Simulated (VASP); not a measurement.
# NbB2 (P6/mmm) in VASP: further runs, part 2 of 4

VASP 6.6.1. Earlier steps stand in the parts before.

**3. Single point, PBEsol**

The input, INCAR:

```
PREC     = Accurate       # precision mode
ENCUT    = 520            # plane-wave cutoff, eV
EDIFF    = 1E-6           # SCF threshold, eV
ISMEAR   = 0              # smearing method
SIGMA    = 0.1            # smearing width, eV
LREAL    = F              # projectors in reciprocal space
LASPH    = T              # aspherical terms in the spheres
NELM     = 80             # most SCF steps
ALGO     = Normal         # electronic algorithm
ISIF     = 2              # what is computed and relaxed
LWAVE    = F              # write WAVECAR
LCHARG   = F              # write CHGCAR
GGA      = PS             # functional
NBANDS   = 16             # bands
```

The input, KPOINTS:

```
regular mesh
0
Gamma
  15 15 12
```

The input, POSCAR:

```
NbB2
1.0
    3.0943402724      0.0000000000      0.0000000000
   -1.5471701362      2.6797772839      0.0000000000
    0.0000000000      0.0000000000      3.2915957272
Nb B
1 2
Direct
    0.0000000000      0.0000000000      0.0000000000
    0.3333333333      0.6666666667      0.5000000000
    0.6666666667      0.3333333333      0.5000000000
```

Potentials or basis: VASP PAW PBE potentials, release 64 (Nb_sv, B).

Run with:

```bash
> cat potpaw_PBE.64/Nb_sv/POTCAR potpaw_PBE.64/B/POTCAR > POTCAR
> mpirun -np 1 vasp_std > vasp.out
```

OUTCAR:

```text
PREC = Accurate
   ENCUT = 520
   EDIFF = 1E-6
   ISMEAR = 0
   LREAL = F
   LASPH = T
   NELM = 80
   ISIF = 2
   GGA = PS

 ion  position               nearest neighbor table
   1  0.000  0.000  0.000-   2 2.43   3 2.43   2 2.43   3 2.43   3 2.43   3 2.43   2 2.43   2 2.43
                             3 2.43   3 2.43   2 2.43   2 2.43
   2  0.333  0.667  0.500-   3 1.79   3 1.79   3 1.79   1 2.43   1 2.43   1 2.43   1 2.43   1 2.43
                             1 2.43
   3  0.667  0.333  0.500-   2 1.79   2 1.79   2 1.79   1 2.43   1 2.43   1 2.43   1 2.43   1 2.43
                             1 2.43

  LATTYP: Found a hexagonal cell.
 ALAT       =     3.0943402724
 C/A-ratio  =     1.0637471763

  Lattice vectors:

 A1 = (   3.0943402724,   0.0000000000,   0.0000000000)
 A2 = (  -1.5471701362,   2.6797772839,   0.0000000000)
 A3 = (   0.0000000000,   0.0000000000,   3.2915957272)

Analysis of symmetry for initial positions (statically):
=====================================================================
 Subroutine PRICEL returns:
 Original cell was already a primitive cell.

 Routine SETGRP: Setting up the symmetry group for a
 hexagonal supercell.

 Subroutine GETGRP returns: Found 24 space group operations
 (whereof 24 operations were pure point group operations)
 out of a pool of 24 trial point group operations.

The static configuration has the point symmetry D_6h.

Analysis of symmetry for dynamics (positions and initial velocities):
=====================================================================
 Subroutine PRICEL returns:
 Original cell was already a primitive cell.

 Routine SETGRP: Setting up the symmetry group for a
 hexagonal supercell.

 Subroutine GETGRP returns: Found 24 space group operations
 (whereof 24 operations were pure point group operations)
 out of a pool of 24 trial point group operations.

The dynamic configuration has the point symmetry D_6h.

 Subroutine INISYM returns: Found 24 space group operations
 (whereof 24 operations are pure point group operations),
 and found     1 'primitive' translations

----------------------------------------------------------------------------------------

                                     Primitive cell

  volume of cell :      27.2944

  direct lattice vectors                    reciprocal lattice vectors
     3.094340272  0.000000000  0.000000000     0.323170664  0.186582670  0.000000000
    -1.547170136  2.679777284  0.000000000     0.000000000  0.373165340  0.000000000
     0.000000000  0.000000000  3.291595727     0.000000000  0.000000000  0.303804016

  length of vectors
     3.094340272  3.094340272  3.291595727     0.373165340  0.373165340  0.303804016

  position of ions in fractional coordinates (direct lattice)
     0.000000000  0.000000000  0.000000000
     0.333333333  0.666666667  0.500000000
     0.666666667  0.333333333  0.500000000

  ion indices of the primitive-cell ions
   primitive index   ion index
                 1           1
                 2           2
                 3           3

----------------------------------------------------------------------------------------

 KPOINTS: regular mesh

[... 22 lines left out ...]
 Following reciprocal coordinates:
            Coordinates               Weight
  0.000000  0.000000  0.000000      1.000000
  0.066667  0.000000  0.000000      6.000000
  0.133333  0.000000  0.000000      6.000000
  0.200000 -0.000000  0.000000      6.000000
  0.266667  0.000000  0.000000      6.000000
  0.333333  0.000000  0.000000      6.000000
[... 16 lines left out ...]
  0.333333  0.200000  0.000000     12.000000
  0.400000  0.200000  0.000000      6.000000
 [... further k-points ...]
   k-points           NKPTS =    189   k-points in BZ     NKDIM =    189   number of bands    NBANDS=     16
   number of dos      NEDOS =    301   number of ions     NIONS =      3
   total plane-waves  NPLWV =  13824
   dimension x,y,z NGX =    24 NGY =   24 NGZ =   24
   dimension x,y,z NGXF=    48 NGYF=   48 NGZF=   48
   ions per type =               1   2
   NGX,Y,Z   is equivalent  to a cutoff of  12.89, 12.89, 12.12 a.u.
   NGXF,Y,Z  is equivalent  to a cutoff of  25.79, 25.79, 24.24 a.u.
 SYSTEM =  unknown system
   PREC   = accura    normal or accurate (medium, high low for compatibility)
   ISTART =      0    job   : 0-new  1-cont  2-samecut
   ICHARG =      2    charge: 1-file 2-atom 10-const
   ISPIN  =      1    spin polarized calculation?
   LNONCOLLINEAR =      F non collinear calculations
   LSORBIT =      F    spin-orbit coupling
   LASPH  =      T    aspherical Exc in radial PAW
   ENCUT  =  520.0 eV  38.22 Ry    6.18 a.u.   5.75  5.75  6.12*2*pi/ulx,y,z
   NELM   =     80;   NELMIN=  2; NELMDL= -5     # of ELM steps
   EDIFF  = 0.1E-05   stopping-criterion for ELM
   LREAL  =      F    real-space projection
   EDIFFG = 0.1E-04   stopping-criterion for IOM
   NSW    =      0    number of steps for IOM
   IBRION =     -1    ionic relax: 0-MD 1-quasi-New 2-CG
   NFREE  =      0    steps in history (QN), initial steepest desc. (CG)
   ISIF   =      2    stress and relaxation
   ISYM   =      2    0-nonsym 1-usesym 2-fastsym
   POTIM  = 0.5000    time-step for ionic-motion
   TEBEG  =    0.0;   TEEND  =   0.0 temperature during run
   PSTRESS=    0.0 pullay stress
   NELECT =      19.0000    total number of electrons
   NUPDOWN=      -1.0000    fix difference up-down
   EMIN   =  10.00;   EMAX   =-10.00  energy-range for DOS
   EFERMI =   0.00;   METHOD = LEGACY
   ISMEAR =     0;   SIGMA  =   0.10  broadening in eV -4-tet -1-fermi 0-gaus
   EFERMI_NEDOS =   21; number of points for ismear=-14 and -15
   IALGO  =     38    algorithm
   IMIX   =      4    mixing-type and parameters
     AMIX     =   0.40;   BMIX     =  1.00
     AMIX_MAG =   1.60;   BMIX_MAG =  1.00
  volume/ion in A,a.u.               =       9.10        61.40
  Fermi-wavevector in a.u.,A,eV,Ry     =   1.450892  2.741787 28.641437  2.105086
  Thomas-Fermi vector in A             =   2.568451
   LORBIT       =      0    0 simple, 1 ext, 2 COOP (PROOUT), +10 PAW based schemes
   GGA     = PS    functional components
   LHFCALC =     F    Hartree Fock is set to
   AEXX    =    0.0000 exact exchange contribution
   IVDW    =     0    specifies the selected vdW correction
   LEPSILON=     F    determine dielectric tensor
   LRPA    =     F    only Hartree local field effects (RPA)
 non-spin polarized calculation
 Gauss-broadening in eV      SIGMA  =   0.10
  energy-cutoff  :      520.00
  volume of cell :       27.29
 maximum number of plane-waves:       751
 NGX is ok and might be reduce to    24
   NGX = 11   NGY = 11   NGZ = 13

 number of electron      19.0000000 magnetization

 Free energy of the ion-electron system (eV)
  ---------------------------------------------------
  ext. energy  EPLUGINS =         0.00000000
  ---------------------------------------------------
  free energy    TOTEN  =       -27.40813652 eV

  energy without entropy =      -27.40364773  energy(sigma->0) =      -27.40589212

 E-fermi :  12.6487     XC(G=0): -13.2387

 val. band max:       12.6272954540   @ k =   0.2667   0.2000   0.2500
 cond. band min:      12.6524970343   @ k =   0.3333   0.0667   0.1667
 fundamental gap:      0.0252015804
 Fermi energy:        12.6487460359

 k-point     1 :       0.0000    0.0000    0.0000
  band No.  band energies     occupation
      1     -42.9977      2.00000
      2     -19.2081      2.00000
      3     -18.7555      2.00000
      4     -18.7555      2.00000
      5      -1.7202      2.00000
      6       8.2325      2.00000
[... 433 lines left out ...]
      3     -19.1077      2.00000
      4     -19.0634      2.00000
      5       2.7007      2.00000
      6       3.0488      2.00000
[... 8 lines left out ...]
     15      21.1821      0.00000
     16      21.8634      0.00000

 [... further k-points ...]

------------------------ aborting loop because EDIFF is reached ----------------------------------------

  FORCE on cell =-STRESS in cart. coord.  units (eV):
  Direction    XX          YY          ZZ          XY          YZ          ZX
  --------------------------------------------------------------------------------------
  -------------------------------------------------------------------------------------
  Total       -0.0119204     -0.0119204     -0.0588053      0.0000000     -0.0000000      0.0000000
  in kB       -0.6997285     -0.6997285     -3.4518676      0.0000000     -0.0000000      0.0000000
  external PRESSURE =      -1.6171082 kB  Pullay stress =       0.0000000 kB

 VOLUME and BASIS-vectors are now :
 -----------------------------------------------------------------------------
  energy-cutoff  :      520.00
  volume of cell :       27.29
      direct lattice vectors                 reciprocal lattice vectors
     3.094340272  0.000000000  0.000000000     0.323170664  0.186582670  0.000000000
    -1.547170136  2.679777284  0.000000000     0.000000000  0.373165340  0.000000000
     0.000000000  0.000000000  3.291595727     0.000000000  0.000000000  0.303804016

 POSITION                                       TOTAL-FORCE (eV/Angst)
 -----------------------------------------------------------------------------------
      0.00000      0.00000      0.00000         0.000000      0.000000     -0.000000
     -0.00000      1.78652      1.64580        -0.000000      0.000000     -0.000000
      1.54717      0.89326      1.64580         0.000000      0.000000      0.000000
 -----------------------------------------------------------------------------------
    total drift:                               -0.000000      0.000000      0.000000

  FREE ENERGIE OF THE ION-ELECTRON SYSTEM (eV)
  ---------------------------------------------------
  free  energy   TOTEN  =       -27.4081365162 eV

  energy  without entropy=      -27.4036477254  energy(sigma->0) =      -27.40589212
```

It took 32 s on 1 thread of Intel Xeon Platinum 8488C (Sapphire Rapids), shared host; peak memory 0.18 GiB.

Results:

```
Free energy : -27.4081 eV
Pressure    : -0.2 GPa
```

Caveat: the PAW data sets were made with another functional, which shifts forces and pressure a little.

[end of part 2 of 4]
